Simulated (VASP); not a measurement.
# Gap, carriers and strain in TlBr (Pm-3m), part 7 of 7

Aim: the gap of TlBr, the masses at its band edges and their response to strain. The start is a cell from a database of measured crystal structures.

VASP 6.6.1, plane waves and PAW; the level of theory is named at each step.

So far, least gap on mesh and path (eV): step 3 (bands on a dense mesh) 1.86; step 8 (k-mesh 8×8×8, points per path segment 16) 1.86; step 10 (k-mesh 8×8×8, points per path segment 16, strain hydrostatic …) 1.82; step 14 (k-mesh 8×8×8, points per path segment 16, strain along x -0.5 %) 1.82; step 16 (k-mesh 8×8×8, points per path segment 16, strain along x 0.5 %) 1.86.

## (19) Bands with HSE06

This step: HSE06; plane waves and PAW (Tl_d, Br) (VASP 6.6.1).

A quarter of screened exact exchange corrects much of the semilocal gap error; its cost forces a coarser mesh.

File INCAR:

```
SYSTEM = TlBr
PREC = Accurate
ENCUT = 400
EDIFF = 1E-06
NELM = 100
ISMEAR = 0
SIGMA = 0.02
LREAL = .FALSE.
ALGO = Normal
LHFCALC = .TRUE.
AEXX = 0.25
GGA = PE
HFSCREEN = 0.2
LASPH = .TRUE.
NBANDS = 16
PRECFOCK = Fast
LORBIT = 11
LWAVE = .FALSE.
LCHARG = .FALSE.
KPAR = 4
ISIF = 2
```

File POSCAR:

```
TlBr
1.0
    3.9800000000      0.0000000000      0.0000000000
    0.0000000000      3.9800000000      0.0000000000
    0.0000000000      0.0000000000      3.9800000000
Tl Br
1 1
Direct
    0.0000000000      0.0000000000      0.0000000000
    0.5000000000      0.5000000000      0.5000000000
```

File KPOINTS:

```
Automatic mesh
0
Gamma
4 4 4
0 0 0
```

File KPOINTS_OPT:

```
Line mode
8
Line-mode
Reciprocal
  0.00000000   0.00000000   0.00000000 GAMMA
  0.00000000   0.50000000   0.00000000 X

  0.00000000   0.50000000   0.00000000 X
  0.50000000   0.50000000   0.00000000 M

  0.50000000   0.50000000   0.00000000 M
  0.00000000   0.00000000   0.00000000 GAMMA

  0.00000000   0.00000000   0.00000000 GAMMA
  0.50000000   0.50000000   0.50000000 R

  0.50000000   0.50000000   0.50000000 R
  0.00000000   0.50000000   0.00000000 X

  0.50000000   0.50000000   0.00000000 M
  0.50000000   0.50000000   0.50000000 R
```

PAW data sets: Tl_d and Br (PBE family, release 64).

The run starts from files that an earlier step left in the folder.

On the command line:

```sh
mpirun -np 4 vasp_std
```

The program printed:

```text
[banner, memory and clock lines left out]
running    4 mpi-ranks, on    1 nodes
 distrk:  each k-point on    1 cores,    4 groups
 distr:  one band on    1 cores,    1 groups

 POSCAR found type information on POSCAR TlBr
 POSCAR found :  2 types and       2 ions
 LDA part: xc-table for (Slater+PW92), standard interpolation
 found WAVECAR, reading the header
 POSCAR, INCAR and KPOINTS ok, starting setup
 FFT: planning ... GRIDC
 FFT: planning ... GRID_SOFT
 FFT: planning ... GRID
 reading WAVECAR
 the WAVECAR file was read successfully
 initial charge from wavefunction
 entering main loop
       N       E                     dE             d eps       ncg     rms          rms(c)
DAV:   1    -0.659903212325E+01   -0.65990E+01   -0.32487E-01   320   0.423E+00    0.844E-01
DAV:   2    -0.660042719507E+01   -0.13951E-02   -0.27738E-02   344   0.837E-01    0.478E-01
DAV:   3    -0.659888236588E+01    0.15448E-02   -0.28276E-03   384   0.382E-01    0.243E-01
DAV:   4    -0.659863281611E+01    0.24955E-03   -0.64159E-04   344   0.170E-01    0.140E-01
DAV:   5    -0.659857566366E+01    0.57152E-04   -0.79638E-05   368   0.633E-02    0.838E-02
DAV:   6    -0.659855186855E+01    0.23795E-04   -0.11119E-05   344   0.269E-02    0.477E-02
DAV:   7    -0.659854326133E+01    0.86072E-05   -0.42320E-06   360   0.152E-02    0.265E-02
DAV:   8    -0.659854048541E+01    0.27759E-05   -0.15949E-06   336   0.904E-03    0.147E-02
DAV:   9    -0.659853976036E+01    0.72506E-06   -0.57833E-07   184   0.553E-03
   1 F= -.65985398E+01 E0= -.65985398E+01  d E =-.806397E-14
 Start KPOINTS_OPT (optional k-point list driver)
k-point batch [1-10\48]
       N       E                     dE             ncg
DAV:   1    -0.328190327436E+02   -0.26349E+04      320
DAV:   2    -0.117657108880E+04   -0.11438E+04      400
DAV:   3    -0.123525581366E+04   -0.58685E+02      376
DAV:   4    -0.123599479317E+04   -0.73898E+00      440
DAV:   5    -0.123599856063E+04   -0.37675E-02      408
DAV:   6    -0.123599860904E+04   -0.48410E-04      384
DAV:   7    -0.123599861011E+04   -0.10749E-05      352
DAV:   8    -0.123599861016E+04   -0.48766E-07      304
[...]
k-point batch [41-48\48]
       N       E                     dE             ncg
DAV:   1     0.706908708142E+03   -0.50947E+04      272
DAV:   2    -0.124237418728E+03   -0.83115E+03      320
DAV:   3    -0.160271192902E+03   -0.36034E+02      296
DAV:   4    -0.160685546905E+03   -0.41435E+00      328
DAV:   5    -0.160687605402E+03   -0.20585E-02      320
DAV:   6    -0.160687625831E+03   -0.20429E-04      320
DAV:   7    -0.160687626170E+03   -0.33883E-06      232
```

Wall time 6.2 min (4 MPI ranks of AMD EPYC 7R43, shared host); peak memory 0.93 GiB.

OUTCAR, selected parts (step 19):

```text
   k-points           NKPTS =     10   k-points in BZ     NKDIM =     64   number of bands    NBANDS=     16

   NELECT =      20.0000    total number of electrons

  exchange ACFDT corr.  =         0.00000000  see jH, gK, PRB 81, 115126

 E-fermi :   1.9764

 k-point     1 :       0.0000    0.0000    0.0000
  band No.  band energies     occupation
    ...
      6      -9.3990      2.00000
      7      -2.9551      2.00000
      8       0.2670      2.00000
      9       0.2670      2.00000
     10       0.2670      2.00000
     11       9.7284      0.00000
     12       9.7284      0.00000
     13      10.1954      0.00000
     14      10.1954      0.00000
     15      10.1954      0.00000
    ...

  Total        0.3675056      0.3675056      0.3675056      0.0000000      0.0000000     -0.0000000
  in kB        9.3395375      9.3395375      9.3395375      0.0000000      0.0000000     -0.0000000
  external PRESSURE =       9.3395375 kB  Pullay stress =       0.0000000 kB

 POSITION                                       TOTAL-FORCE (eV/Angst)
 -----------------------------------------------------------------------------------
      0.00000      0.00000      0.00000         0.000000      0.000000      0.000000
      1.99000      1.99000      1.99000         0.000000      0.000000      0.000000
 -----------------------------------------------------------------------------------
    total drift:                               -0.000001     -0.000001     -0.000001

  FREE ENERGIE OF THE ION-ELECTRON SYSTEM (eV)
  ---------------------------------------------------
  free  energy   TOTEN  =        -6.5985397604 eV

  energy  without entropy=       -6.5985397604  energy(sigma->0) =       -6.59853976

[... 7 parts as in an earlier step ...]

[... 9 further parts left out ...]
```

The k-mesh is coarse for exact exchange; levels may shift by about 0.1 eV on a finer one. The PAW data sets were made with PBE, which is usual practice but a small mismatch for other functionals.

Numbers from this step:

```yaml
scf_cycles: 9
free_energy_toten: -6.599 eV
fermi_energy: 1.976 eV
pressure: 0.9340 GPa
least_gap_on_mesh_and_path: 2.569 eV
least_direct_gap_on_mesh_and_path: 2.569 eV
valence_top_at_k: 0, 0.5, 0
conduction_bottom_at_k: 0, 0.5, 0
least_direct_gap_at_k: 0, 0.5, 0
```

Electronic bands along the path, in eV, zero at the valence-band top; v1 is the highest filled band, c1 the lowest empty one:

```csv
point,v4,v3,v2,v1,c1,c2,c3,c4
Γ,-4.83,-1.61,-1.61,-1.61,7.85,7.85,8.32,8.32
0.43 of the way,-5.32,-1.42,-1.42,-1.19,5.42,7.67,7.67,8.15
X,-6.01,-1.09,-1.09,0.00,2.57,6.71,6.71,8.91
0.43 of the way,-5.56,-2.18,-1.05,-0.92,3.84,6.10,7.21,9.57
M,-3.85,-3.34,-3.34,-0.99,5.76,5.76,8.50,8.60
0.43 of the way,-5.28,-2.73,-1.14,-0.66,4.32,6.22,7.52,9.77
Γ,-4.83,-1.61,-1.61,-1.61,7.85,7.85,8.32,8.32
0.43 of the way,-5.19,-2.10,-2.10,-0.42,5.63,5.81,5.81,10.57
R,-2.74,-2.31,-2.31,-2.31,2.84,2.84,2.84,14.02
0.57 of the way,-5.12,-2.25,-1.63,-1.27,4.34,4.66,7.32,10.58
X,-6.01,-1.09,-1.09,0.00,2.57,6.71,6.71,8.91
jump to M,-3.85,-3.34,-3.34,-0.99,5.76,5.76,8.50,8.60
0.43 of the way,-3.51,-2.99,-2.99,-1.56,4.50,4.50,5.52,10.22
R,-2.74,-2.31,-2.31,-2.31,2.84,2.84,2.84,14.02
```

Of the projections kept (Tl, Br), the largest for each band there; the rest of the weight can lie on other orbitals:

```csv
point,v4,v3,v2,v1,c1,c2,c3,c4
Γ,Tl 0.88,Br 0.96,Br 0.96,Br 0.96,Br 0.55,Br 0.55,Tl 0.79,Tl 0.79
X,Tl 0.74,Br 0.98,Br 0.98,Br 0.60,Tl 0.77,Tl 0.90,Tl 0.90,Br 1.00
M,Tl 0.99,Br 0.90,Br 0.90,Br 1.00,Tl 0.57,Tl 0.57,Tl 1.00,Br 0.66
Γ,Tl 0.88,Br 0.96,Br 0.96,Br 0.96,Br 0.55,Br 0.55,Tl 0.79,Tl 0.79
R,Tl 1.00,Br 0.95,Br 0.95,Br 0.95,Tl 0.91,Tl 0.91,Tl 0.91,Br 0.73
X,Tl 0.74,Br 0.98,Br 0.98,Br 0.60,Tl 0.77,Tl 0.90,Tl 0.90,Br 1.00
```

The electronic bands as a text plot (rows in eV, shown from -6.0 to 8.0 only):

```
    7.7 |++++       ++    ++++++  +                   +   +
    7.1 | +  ++   ++           +++ ++               ++ ++
    6.5 |  +   ++++          ++      ++                +++ +
    6.0 |          ++++++++++  +     ++++++        +
    5.4 |   +         +  +             ++  +          +   +++
    4.8 |            +    ++ ++          ++      ++ ++
    4.2 |    +      +       +                      +++      ++
    3.6 |     +    +                       +++  ++++  +      ++
    3.0 |      + ++                         +++++++    ++      ++
    2.5 |       +                                        +
    1.9 |
    1.3 |
    0.7 |
    0.1 |      ***                                       *
   -0.5 |     *   *         ***      ****             ***
   -1.0 |   ********************   **    **         ** *****
   -1.6 |****     * *     **   ********    *       ****     **
   -2.2 |          * *       ***       ***************        ***
   -2.8 |           ***  ****                 ***           *****
   -3.4 |             ****                  **   **       ****
   -4.0 |             ***                  *              **
   -4.6 |*           *   *        *      **        *
   -5.1 | ***       *     ******** ******           **
   -5.7 |    *******                                  ****
         Γ      X      M          Γ            R        X|M     R
```

At this level the gap is 2.57 eV.

## (20) Outcome

```
gap, PBE                                                                  : 1.86 eV
gap with spin-orbit coupling                                              : 1.35 eV
gap, HSE06 without spin-orbit coupling                                    : 2.57 eV
electron masses, over the table's valid entries, with spin-orbit coupling : 0.30 to 0.30 electron masses
hole masses, over the table's valid entries, with spin-orbit coupling     : 0.26 to 0.44 electron masses
mean electronic dielectric constant                                       : 6.04
```

In this Pm-3m structure the PBE gap is 1.86 eV and direct. Spin-orbit coupling changes the gap by -510 meV on the same mesh. HSE06, on a coarser mesh, gives 2.57 eV, 0.71 eV more. The masses of the two step lengths differ by up to 1 %, so the edges with valid masses are near parabolic there; other directions were not tested. The strain series leaves spin-orbit coupling out, which matters to this gap, so its slopes would differ with it. Stretching all axes by 0.5 % moves the gap by +40 meV. Where a small direct gap sets a mass, a semilocal functional that makes the gap too small makes the mass too light; phonons, excitons and temperature are left out.

[Lines on the potential files, build, host, timing and source positions are cut from VASP's logs without a mark.]

[Logs are printed without paths, hosts, clocks, repeated set-up lines and the standing remarks that a program may print on its own settings, such as how far it seeks lower states.]

[Hosts, paths, dates, database ids (printed as entryN), source tags and the programs' standing remarks are cut or masked in the printed files.]

[In band tables of VASP the shares of atoms and orbitals are scaled to a sum of 1 inside the atoms' spheres.]

[Gaps and slopes under strain along one axis are those of the sampled path and mesh points; where strain splits equal valleys, another of them can be the edge.]
